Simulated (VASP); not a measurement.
Here is a VASP 6.6.1 calculation.

The input POSCAR:

```
BP
1.0
   -4.5480984000      4.5480984000     -4.5480984000
    4.5480984000      4.5480984000      4.5480984000
    4.5480984000     -4.5480984000     -4.5480984000
B P
16 16
Direct
    0.0000000000      0.0000000000      0.0000000000
    0.0000000000      0.2500000000      0.7500000000
    0.0000000000      0.5000000000      0.5000000000
    0.0000000000      0.7500000000      0.2500000000
    0.2500000000      0.0000000000      0.7500000000
    0.2500000000      0.2500000000      0.5000000000
    0.2500000000      0.5000000000      0.2500000000
    0.2500000000      0.7500000000      0.0000000000
    0.5000000000      0.0000000000      0.5000000000
    0.5000000000      0.2500000000      0.2500000000
    0.5000000000      0.5000000000      0.0000000000
    0.5000000000      0.7500000000      0.7500000000
    0.7500000000      0.0000000000      0.2500000000
    0.7500000000      0.2500000000      0.0000000000
    0.7500000000      0.5000000000      0.7500000000
    0.7500000000      0.7500000000      0.5000000000
    0.0000000000      0.0000000000      0.7500000000
    0.0000000000      0.2500000000      0.5000000000
    0.0000000000      0.5000000000      0.2500000000
    0.0000000000      0.7500000000      0.0000000000
    0.2500000000      0.0000000000      0.5000000000
    0.2500000000      0.2500000000      0.2500000000
    0.2500000000      0.5000000000      0.0000000000
    0.2500000000      0.7500000000      0.7500000000
    0.5000000000      0.0000000000      0.2500000000
    0.5000000000      0.2500000000      0.0000000000
    0.5000000000      0.5000000000      0.7500000000
    0.5000000000      0.7500000000      0.5000000000
    0.7500000000      0.0000000000      0.0000000000
    0.7500000000      0.2500000000      0.7500000000
    0.7500000000      0.5000000000      0.5000000000
    0.7500000000      0.7500000000      0.2500000000
```

File INCAR.step1:

```
PREC = Accurate
ENCUT = 460
EDIFF = 1E-5
ISMEAR = -1
SIGMA = 0.01
LREAL = Auto
LASPH = True
NELM = 120
ALGO = Normal
ISIF = 2
LWAVE = True
NBANDS = 86
GGA = PE
GGA_COMPAT = False
```

Contents of INCAR.step2:

```
PREC = Accurate
ENCUT = 460
EDIFF = 1E-6
ISMEAR = -1
SIGMA = 0.01
LREAL = Auto
LASPH = True
NELM = 120
ALGO = Normal
ISIF = 2
LWAVE = False
LCHARG = True
METAGGA = R2SCAN
LHFCALC = True
AEXX = 0.1
LMIXTAU = True
PRECFOCK = Fast
LELF = True
LVHAR = True
NBANDS = 86
ISTART = 1
GGA_COMPAT = False
```

The input KPOINTS:

```
Automatic mesh
0
Gamma
  1 1 1
  0.25 0.25 0.25
```

Potentials or basis: VASP PAW PBE potentials, release 64 (B, P).

The run is started by

```sh
$ cat potpaw_PBE.64/B/POTCAR potpaw_PBE.64/P/POTCAR > POTCAR
$ cp INCAR.step1 INCAR
$ mpirun -np 1 vasp_std > vasp.out
$ cp INCAR.step2 INCAR
$ mpirun -np 1 vasp_std > vasp.out
```

Question: Predict the pressure.

Answer: -2.3 GPa.

Question: Predict the band gap on the k mesh.

Answer: 4.62 eV.

Caveat: the k points lie up to 0.98 Å⁻¹ apart; the PAW data sets were made with another functional, which shifts forces and pressure a little; a shifted mesh leaves out Γ, where band edges can lie. A k mesh can miss the band edges.

Timing: the r2SCANh single point behind this (32 atoms in its input) needed 19 min (wall time) on one MPI rank of Intel Xeon 8259CL. The host was shared with other jobs.
